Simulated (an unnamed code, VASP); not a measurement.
# Al2CoO4 in two plane-wave programs, part 2 of 3

One calculation is typed for both programs; each brings its own data sets. How far apart do they land? Of the first pair: The two relaxations start from unlike cells of this crystal (the structure described is the unnamed code's start), so only their ends are compared.

VASP 6.6.1 and the unnamed code.

So far: The structure; the unnamed code: relaxation of cell and atoms, BLYP.

In doubt: warnings of the run leave room for a lower electronic state (step 5), so energies may not be the lowest and differences between runs may mislead.

## 3. VASP: relaxation of cell and atoms, BLYP

Level of this step: BLYP, spin-polarised from an antiferromagnetic start; plane waves and PAW (Al, Co, O) (VASP).

Its own start cell and the same functional (in two slightly different forms), mesh and smearing now go to VASP, with its own data sets.

Lines of VASP's logs that name or quote its potential files are left out.

INCAR reads:

```
SYSTEM = Al2CoO4
PREC = Accurate
ENCUT = 600
EDIFF = 1E-07
NELM = 200
ISMEAR = 0
SIGMA = 0.02
LREAL = .FALSE.
ALGO = Normal
GGA = B5
ALDAX = 1
AGGAX = 1
AGGAC = 1
ALDAC = 0
NBANDS = 60
ISPIN = 2
MAGMOM = 0 0 0 0 2.36 -2.36 -0.07 0.07 -0.07 -0.07 0.07 0.07 -0.07 0.07
LASPH = .TRUE.
LMAXMIX = 4
LORBIT = 11
LWAVE = .FALSE.
LCHARG = .FALSE.
ISIF = 3
IBRION = 2
NSW = 80
EDIFFG = -0.005
GGA_COMPAT = .FALSE.
NELMIN = 4
KPAR = 4
```

POSCAR reads:

```
Al2CoO4
1.0
    0.0000000000      4.1158175091      4.1158175091
    4.1158175091      0.0000000000      4.1158175091
    4.1158175091      4.1158175091      0.0000000000
Al Co O
4 2 8
Direct
    0.6250000000      0.1250000000      0.6250000000
    0.1250000000      0.6250000000      0.6250000000
    0.6250000000      0.6250000000      0.1250000000
    0.6250000000      0.6250000000      0.6250000000
    0.0000000000      0.0000000000      0.0000000000
    0.2500000000      0.2500000000      0.2500000000
    0.3896916737      0.8309249789      0.3896916737
    0.8603083263      0.8603083263      0.8603083263
    0.3896916737      0.3896916737      0.8309249789
    0.8309249789      0.3896916737      0.3896916737
    0.4190750211      0.8603083263      0.8603083263
    0.8603083263      0.8603083263      0.4190750211
    0.3896916737      0.3896916737      0.3896916737
    0.8603083263      0.4190750211      0.8603083263
```

KPOINTS reads:

```
Automatic mesh
0
Gamma
4 4 4
0 0 0
```

The projector-augmented-wave data sets are Al, Co and O (PBE family, release 64).

The run is started by

```console
> mpirun -np 4 vasp_std
```

Numbers of over 12 decimals in the logs are rounded to 6 here.

Log:

```text
[banner, memory and clock lines left out]
running    4 mpi-ranks, on    1 nodes
 distrk:  each k-point on    1 cores,    4 groups
 distr:  one band on    1 cores,    1 groups

 POSCAR found type information on POSCAR AlCoO
 POSCAR found :  3 types and      14 ions
|                                                                             |
|               ----> ADVICE to this user running VASP <----                  |
|                                                                             |
|     You enforced a specific xc type in the INCAR file but a different       |
|     [... a line on the potential file left out ...]
|     I HOPE YOU KNOW WHAT YOU ARE DOING!                                     |
|                                                                             |

 LDA part: xc-table for (Slater(with rela. corr.)+VWN5), standard interpolation
 POSCAR, INCAR and KPOINTS ok, starting setup
 FFT: planning ... GRIDC
 FFT: planning ... GRID_SOFT
 FFT: planning ... GRID
 WAVECAR not read
 entering main loop
       N       E                     dE             d eps       ncg     rms          rms(c)
DAV:   1     0.840383532189E+03    0.84038E+03   -0.37548E+04  1920   0.149E+03
DAV:   2     0.529058639806E+00   -0.83985E+03   -0.75325E+03  2060   0.393E+02
DAV:   3    -0.109963613426E+03   -0.11049E+03   -0.10617E+03  2212   0.155E+02
DAV:   4    -0.114188775441E+03   -0.42252E+01   -0.41601E+01  2408   0.325E+01
DAV:   5    -0.114331014872E+03   -0.14224E+00   -0.14186E+00  2624   0.583E+00    0.303E+01
DAV:   6    -0.100477329248E+03    0.13854E+02   -0.94339E+01  2752   0.702E+01    0.368E+01
DAV:   7    -0.965537958307E+02    0.39235E+01   -0.21737E+01  2428   0.101E+02    0.148E+01
DAV:   8    -0.970550595427E+02   -0.50126E+00   -0.49613E+00  2288   0.913E+00    0.602E+00
DAV:   9    -0.968963357509E+02    0.15872E+00   -0.41210E-01  3000   0.891E+00    0.285E+00
DAV:  10    -0.969281244481E+02   -0.31789E-01   -0.20917E-01  2520   0.220E+00    0.115E+00
DAV:  11    -0.969155736758E+02    0.12551E-01   -0.31754E-02  2824   0.277E+00    0.316E-01
DAV:  12    -0.969171897542E+02   -0.16161E-02   -0.13030E-02  2832   0.781E-01    0.206E-01
DAV:  13    -0.969169098010E+02    0.27995E-03   -0.14443E-03  2816   0.333E-01    0.859E-02
DAV:  14    -0.969169182244E+02   -0.84234E-05   -0.32905E-04  2864   0.123E-01    0.315E-02
DAV:  15    -0.969169255003E+02   -0.72759E-05   -0.33231E-05  2192   0.319E-02    0.145E-02
DAV:  16    -0.969169251531E+02    0.34722E-06   -0.49660E-06  2728   0.343E-02    0.497E-03
DAV:  17    -0.969169252605E+02   -0.10743E-06   -0.25681E-06  2272   0.716E-03    0.251E-03
DAV:  18    -0.969169252329E+02    0.27539E-07   -0.33394E-07  1864   0.894E-03
   1 F= -.96916925E+02 E0= -.96916925E+02  d E =-.969169E+02  mag=    -0.0000
 curvature:   0.00 expect dE= 0.000E+00 dE for cont linesearch  0.000E+00
 trial: gam= 0.00000 g(F)=  0.925E-05 g(S)=  0.800E-04 ort = 0.000E+00 (trialstep = 0.100E+01)
 search vector abs. value=  0.892E-04
 bond charge predicted
       N       E                     dE             d eps       ncg     rms          rms(c)
DAV:   1    -0.969173370204E+02   -0.41176E-03   -0.10299E-02  2444   0.628E-01    0.157E-01
DAV:   2    -0.969169283875E+02    0.40863E-03   -0.14300E-03  2664   0.284E-01    0.812E-02
DAV:   3    -0.969169225792E+02    0.58082E-05   -0.70037E-05  2584   0.655E-02    0.456E-02
DAV:   4    -0.969169195467E+02    0.30326E-05   -0.33657E-06  2848   0.171E-02    0.142E-02
DAV:   5    -0.969169169063E+02    0.26404E-05   -0.28527E-06  2816   0.123E-02    0.420E-03
DAV:   6    -0.969169167032E+02    0.20304E-06   -0.64294E-07  2448   0.925E-03    0.207E-03
DAV:   7    -0.969169167082E+02   -0.49722E-08   -0.16359E-07  1240   0.234E-03
   2 F= -.96916917E+02 E0= -.96916917E+02  d E =0.852472E-05  mag=    -0.0000
 trial-energy change:    0.000009  1 .order   -0.000005   -0.000089    0.000080
 step:   0.4141(harm=  0.5274)  dis= 0.00006  next Energy=   -96.916943 (dE=-0.175E-04)
 bond charge predicted
       N       E                     dE             d eps       ncg     rms          rms(c)
DAV:   1    -0.969170842792E+02   -0.16758E-03   -0.35457E-03  2440   0.369E-01    0.919E-02
DAV:   2    -0.969169460094E+02    0.13827E-03   -0.49214E-04  2664   0.166E-01    0.472E-02
DAV:   3    -0.969169439664E+02    0.20429E-05   -0.23644E-05  2572   0.376E-02    0.266E-02
DAV:   4    -0.969169426062E+02    0.13602E-05   -0.11178E-06  2848   0.995E-03    0.836E-03
DAV:   5    -0.969169415311E+02    0.10751E-05   -0.96713E-07  2660   0.707E-03    0.240E-03
DAV:   6    -0.969169414696E+02    0.61449E-07   -0.17419E-07  1552   0.551E-03
   3 F= -.96916941E+02 E0= -.96916941E+02  d E =-.162367E-04  mag=     0.0000
 curvature:  -0.25 expect dE=-0.154E-06 dE for cont linesearch -0.145E-06
 trial: gam=-0.07388 g(F)=  0.180E-06 g(S)=  0.438E-06 ort = 0.721E-05 (trialstep = 0.883E+00)
 search vector abs. value=  0.398E-07
 reached required accuracy - stopping structural energy minimisation
```

OUTCAR, selected parts (step 3):

```text
ion  position               nearest neighbor table
   1  0.625  0.125  0.625-   8 1.94   9 1.94  10 1.94  11 1.94  12 1.94  13 1.94   4 2.91   3 2.91
                             2 2.91   3 2.91   4 2.91   2 2.91
   2  0.125  0.625  0.625-   7 1.94   8 1.94   9 1.94  12 1.94  13 1.94  14 1.94   4 2.91   3 2.91
                             1 2.91   1 2.91   3 2.91   4 2.91
   3  0.625  0.625  0.125-   7 1.94   8 1.94  10 1.94  11 1.94  13 1.94  14 1.94   4 2.91   1 2.91
                             2 2.91   4 2.91   1 2.91   2 2.91
   4  0.625  0.625  0.625-   7 1.94   9 1.94  10 1.94  11 1.94  12 1.94  14 1.94   1 2.91   2 2.91
                             3 2.91   3 2.91   1 2.91   2 2.91
   5  0.000  0.000  0.000-   8 1.99  11 1.99  12 1.99  14 1.99
   6  0.250  0.250  0.250-  13 1.99   9 1.99  10 1.99   7 1.99
   7  0.390  0.831  0.390-   2 1.94   3 1.94   4 1.94   6 1.99
   8  0.860  0.860  0.860-   1 1.94   2 1.94   3 1.94   5 1.99
   9  0.390  0.390  0.831-   1 1.94   2 1.94   4 1.94   6 1.99
  10  0.831  0.390  0.390-   1 1.94   3 1.94   4 1.94   6 1.99
  11  0.419  0.860  0.860-   1 1.94   3 1.94   4 1.94   5 1.99
  12  0.860  0.860  0.419-   1 1.94   2 1.94   4 1.94   5 1.99
  13  0.390  0.390  0.390-   1 1.94   2 1.94   3 1.94   6 1.99
  14  0.860  0.419  0.860-   2 1.94   3 1.94   4 1.94   5 1.99

  LATTYP: Found a face centered cubic cell.
 ALAT       =     8.2316350182

 Subroutine GETGRP returns: Found 48 space group operations
 (whereof 24 operations were pure point group operations)

The static configuration has the point symmetry T_d .
 The point group associated with its full space group is O_h .

 Found      8 irreducible k-points:

   k-points           NKPTS =      8   k-points in BZ     NKDIM =      8   number of bands    NBANDS=     60

   dimension x,y,z NGX =    48 NGY =   48 NGZ =   48
   dimension x,y,z NGXF=    96 NGYF=   96 NGZF=   96

   ENCUT  =  600.0 eV  44.10 Ry    6.64 a.u.  11.63 11.63 11.63*2*pi/ulx,y,z

   NELECT =      78.0000    total number of electrons

 k-points in reciprocal lattice and weights: Automatic mesh
   0.00000000  0.00000000  0.00000000       0.016
   0.25000000  0.00000000  0.00000000       0.125
   0.50000000  0.00000000  0.00000000       0.062
   0.25000000  0.25000000  0.00000000       0.094
   0.50000000  0.25000000  0.00000000       0.375
  -0.25000000  0.25000000  0.00000000       0.188
   0.50000000  0.50000000  0.00000000       0.047
  -0.25000000  0.50000000  0.25000000       0.094

 average (electrostatic) potential at core
       1 -73.1058       2 -73.1058       3 -73.1058       4 -73.1058       5 -81.5865
       6 -81.5865       7 -68.3865       8 -68.3865       9 -68.3865      10 -68.3865
      11 -68.3865      12 -68.3865      13 -68.3865      14 -68.3865

 E-fermi :   7.1414

 spin component 1
 k-point     1 :       0.0000    0.0000    0.0000
  band No.  band energies     occupation
    ...
     35       6.0679      1.00000
     36       6.0679      1.00000
     37       6.0679      1.00000
     38       6.7394      1.00000
     39       6.7409      1.00000
     40       8.5712      0.00000
     41       8.5715      0.00000
     42       8.5719      0.00000
     43       9.6337      0.00000
     44      13.7270      0.00000
    ...

 k-point     2 :       0.2500    0.0000    0.0000
  band No.  band energies     occupation
    ...
     35       5.6053      1.00000
     36       6.0406      1.00000
     37       6.0406      1.00000
     38       6.7948      1.00000
     39       6.7962      1.00000
     40       8.3401      0.00000
     41       8.5687      0.00000
     42       8.5692      0.00000
     43      10.5292      0.00000
     44      13.1453      0.00000
    ...

 k-point     3 :       0.5000    0.0000    0.0000
  band No.  band energies     occupation
    ...
     35       5.6321      1.00000
     36       5.9910      1.00000
     37       5.9910      1.00000
     38       6.8439      1.00000
     39       6.8453      1.00000
     40       8.1509      0.00000
     41       8.5610      0.00000
     42       8.5614      0.00000
     43      11.9601      0.00000
     44      12.1809      0.00000
    ...

 k-point     4 :       0.2500    0.2500    0.0000
  band No.  band energies     occupation
    ...
     35       5.6973      1.00000
     36       5.9654      1.00000
     37       5.9654      1.00000
     38       6.7395      1.00000
     39       6.8819      1.00000
     40       8.3576      0.00000
     41       8.5234      0.00000
     42       8.5238      0.00000
     43      10.8045      0.00000
     44      13.6113      0.00000
    ...

 k-point     5 :       0.5000    0.2500    0.0000
  band No.  band energies     occupation
    ...
     35       5.6975      1.00000
     36       5.8682      1.00000
     37       5.9523      1.00000
     38       6.7862      1.00000
     39       6.9223      1.00000
     40       8.2282      0.00000
     41       8.4497      0.00000
     42       8.5220      0.00000
     43      12.0645      0.00000
     44      13.0319      0.00000
    ...

 k-point     6 :      -0.2500    0.2500    0.0000
  band No.  band energies     occupation
    ...
     35       5.6458      1.00000
     36       5.8053      1.00000
     37       6.0387      1.00000
     38       6.8373      1.00000
     39       6.8433      1.00000
     40       8.2688      0.00000
     41       8.4256      0.00000
     42       8.5694      0.00000
     43      11.5966      0.00000
     44      13.2880      0.00000
    ...

  Total       -0.0065105     -0.0065105     -0.0065105     -0.0000000      0.0000000     -0.0000000
  in kB       -0.0748323     -0.0748323     -0.0748323     -0.0000000      0.0000000     -0.0000000
  external PRESSURE =      -0.0748323 kB  Pullay stress =       0.0000000 kB

  energy-cutoff  :      600.00
  volume of cell :      139.39
      direct lattice vectors                 reciprocal lattice vectors
     0.000000000  4.115301001  4.115301001    -0.121497796  0.121497796  0.121497796
     4.115301001  0.000000000  4.115301001     0.121497796 -0.121497796  0.121497796
     4.115301001  4.115301001  0.000000000     0.121497796  0.121497796 -0.121497796

 POSITION                                       TOTAL-FORCE (eV/Angst)
 -----------------------------------------------------------------------------------
      3.08648      5.14413      3.08648        -0.000000     -0.000000     -0.000000
      5.14413      3.08648      3.08648        -0.000000     -0.000000     -0.000000
      3.08648      3.08648      5.14413        -0.000000     -0.000000     -0.000000
      5.14413      5.14413      5.14413        -0.000000     -0.000000     -0.000000
      0.00000      0.00000      0.00000        -0.000000     -0.000000     -0.000000
      2.05765      2.05765      2.05765        -0.000000     -0.000000     -0.000000
      5.02315      3.20745      5.02315        -0.000394      0.000394     -0.000394
      7.08080      7.08080      7.08080        -0.000394     -0.000394     -0.000394
      5.02315      5.02315      3.20745        -0.000394     -0.000394      0.000394
      3.20745      5.02315      5.02315         0.000394     -0.000394     -0.000394
      7.08080      5.26510      5.26510        -0.000394      0.000394      0.000394
      5.26510      5.26510      7.08080         0.000394      0.000394     -0.000394
      3.20745      3.20745      3.20745         0.000394      0.000394      0.000394
      5.26510      7.08080      5.26510         0.000394     -0.000394      0.000394
 -----------------------------------------------------------------------------------
    total drift:                               -0.000000     -0.000000      0.000000

  FREE ENERGIE OF THE ION-ELECTRON SYSTEM (eV)
  ---------------------------------------------------
  free  energy   TOTEN  =       -96.9169414696 eV

  energy  without entropy=      -96.9169414696  energy(sigma->0) =      -96.91694147

 reached required accuracy - stopping structural energy minimisation

 total charge
# of ion       s       p       d       tot
------------------------------------------
    1        0.296   0.368   0.000   0.664
    2        0.296   0.368   0.000   0.664
    3        0.296   0.368   0.000   0.664
    4        0.296   0.368   0.000   0.664
    5        0.324   0.389   7.142   7.855
    6        0.324   0.389   7.142   7.855
    7        1.536   3.586   0.000   5.122
    8        1.536   3.586   0.000   5.122
    9        1.536   3.586   0.000   5.122
   10        1.536   3.586   0.000   5.122
   11        1.536   3.586   0.000   5.122
   12        1.536   3.586   0.000   5.122
   13        1.536   3.586   0.000   5.122
   14        1.536   3.586   0.000   5.122
--------------------------------------------------
tot         14.122  30.934  14.285  59.341

 magnetization (x)
# of ion       s       p       d       tot
------------------------------------------
    1        0.000   0.000   0.000   0.000
    2        0.000   0.000   0.000   0.000
    3        0.000   0.000   0.000   0.000
    4        0.000   0.000   0.000   0.000
    5        0.010   0.050   2.471   2.531
    6       -0.010  -0.050  -2.471  -2.531
    7       -0.005  -0.063   0.000  -0.067
    8        0.005   0.063   0.000   0.067
    9       -0.005  -0.063   0.000  -0.067
   10       -0.005  -0.063   0.000  -0.067
   11        0.005   0.063   0.000   0.067
   12        0.005   0.063   0.000   0.067
   13       -0.005  -0.063   0.000  -0.067
   14        0.005   0.063   0.000   0.067
--------------------------------------------------
tot          0.000  -0.000   0.000   0.000

[... 1 further part left out ...]
```

## 4. Differences

Known differences besides the potentials themselves: VASP starts from the moments at which the unnamed code ended; the data sets hold 94 valence electrons in the unnamed code (on its default PAW (the set named soft_2) files) and 78 in VASP; the cutoff is 420 eV in the unnamed code and 600 eV in VASP; the unnamed code makes its cores anew for this functional, VASP keeps those of its PBE data sets; VASP's log shows a relativistic correction to its local exchange, the unnamed code's none; the unnamed code adds a Pulay correction to the stress that steers its cell, VASP none; site moments are counted in spheres of each program's own size. Total energies have different zeros and are not compared.

Both answers:

```tsv
quantity	unnamed code	VASP	difference
volume (Å³)	139.31	139.39	-0.06 %
edge a after relaxation, in the typed setting (Å)	5.819	5.820	-0.02 %
moment on Co6 (μB)	-2.36	-2.53	+0.17
moment on Co5 (μB)	2.36	2.53	-0.17
moment on O8 (μB)	0.07	0.07	0.00
moment on O7 (μB)	-0.07	-0.07	0.00
moment on O12 (μB)	0.07	0.07	0.00
moment on O11 (μB)	0.07	0.07	0.00
moment on O10 (μB)	-0.07	-0.07	0.00
moment on O9 (μB)	-0.07	-0.07	0.00
```

## 5. The unnamed code: relaxation of cell and atoms, PBEsol, DFT+U, pair 2

The relaxed volume is the usual yardstick between codes: in a stiff, nearly cubic crystal its relative difference is about their pressure difference at one cell divided by the bulk modulus.

The cell is taken from a series of runs on this material, whose earlier steps may have relaxed, scaled, displaced or heated it; both programs get it as it stands.

input.yaml reads:

```yaml
crystal:
  lattice:
    - [0.0, 4.0402036295, 4.0402036295]
    - [4.0402036295, 0.0, 4.0402036295]
    - [4.0402036295, 4.0402036295, 0.0]
  atoms:
    - { symbol: Al, position: [0.625, 0.125, 0.625] }
    - { symbol: Al, position: [0.125, 0.625, 0.625] }
    - { symbol: Al, position: [0.625, 0.625, 0.125] }
    - { symbol: Al, position: [0.625, 0.625, 0.625] }
    - { symbol: Co, position: [0.0, 0.0, 0.0], spin: 3.0 }
    - { symbol: Co, position: [0.25, 0.25, 0.25], spin: 3.0 }
    - { symbol: O, position: [0.38947184, 0.83158449, 0.38947184] }
    - { symbol: O, position: [0.86052816, 0.86052816, 0.86052816] }
    - { symbol: O, position: [0.38947184, 0.38947184, 0.83158449] }
    - { symbol: O, position: [0.83158449, 0.38947184, 0.38947184] }
    - { symbol: O, position: [0.41841551, 0.86052816, 0.86052816] }
    - { symbol: O, position: [0.86052816, 0.86052816, 0.41841551] }
    - { symbol: O, position: [0.38947184, 0.38947184, 0.38947184] }
    - { symbol: O, position: [0.86052816, 0.41841551, 0.86052816] }
kpoints:
  mp_grid: { grid: [4, 4, 4] }
hamiltonian:
  xc: pbesol
  hubbard: { sites: [{ species: Co, l: d, u_eff: 3.32 }] }
scf:
  occupations: { method: gaussian, width: 0.02 }
output:
  forces: true
  stress: true
  eigenvalues: true
  populations: true
magnetization:
  spin_polarized: true
relax:
  adjacent_minimum: "off"
  f_tol: 0.005
  max_steps: 60
  cell: { stress_tol: 0.03 }
```

The run is started by

```console
> dft run input.yaml --threads 4 --pin off --max-ram 16384MiB --backend cpu --events-out ev --progress --plain --runs-dir out
```

Log:

```text
Al: projections on atomic orbitals take those of the free atom [Ne] 3s2 3p1, of charge +0.00 (hamiltonian.pseudopotentials.projection_atoms); the dataset's partial waves leave at most 3.3e-8 of an orbital's norm unspanned inside its sphere
[...]
3     Al      1.8159     0.0034
     4     Co     15.7221     2.6542
     5     Co     15.7221     2.6542
     6      O      6.8302     0.0758
     7      O      6.8302     0.0758
     8      O      6.8302     0.0758
     9      O      6.8302     0.0758
    10      O      6.8302     0.0758
    11      O      6.8302     0.0758
    12      O      6.8302     0.0758
    13      O      6.8302     0.0758
  spilling = 0.006924 (of n_electrons = 94.000000)
[key lines of the parts left out:]
SCF converged after 5 iterations
Magnetization: 6.0000 μB (50.0000 up, 44.0000 down)
Free energy (F): -16782.627341 eV
Fermi energy:    10.254304 eV
P = ⅓ Tr σ = 0.0087 GPa (0.087 kbar)
```

Run time: 17 s. Hardware: 4 threads of Arm Neoverse V2, shared host; peak memory 0.64 GiB.

(Part 2 of 3 ends here.)

[Lines on the potential files, build, host, timing and source positions are cut from VASP's logs without a mark.]

[Logs are printed without paths, hosts, clocks, repeated set-up lines and the standing remarks that a program may print on its own settings, such as how far it seeks lower states.]

[Hosts, paths, dates, database ids (printed as entryN), source tags and the programs' standing remarks are cut or masked in the printed files.]

[VASP runs that did not converge can be left out without a line of their own.]
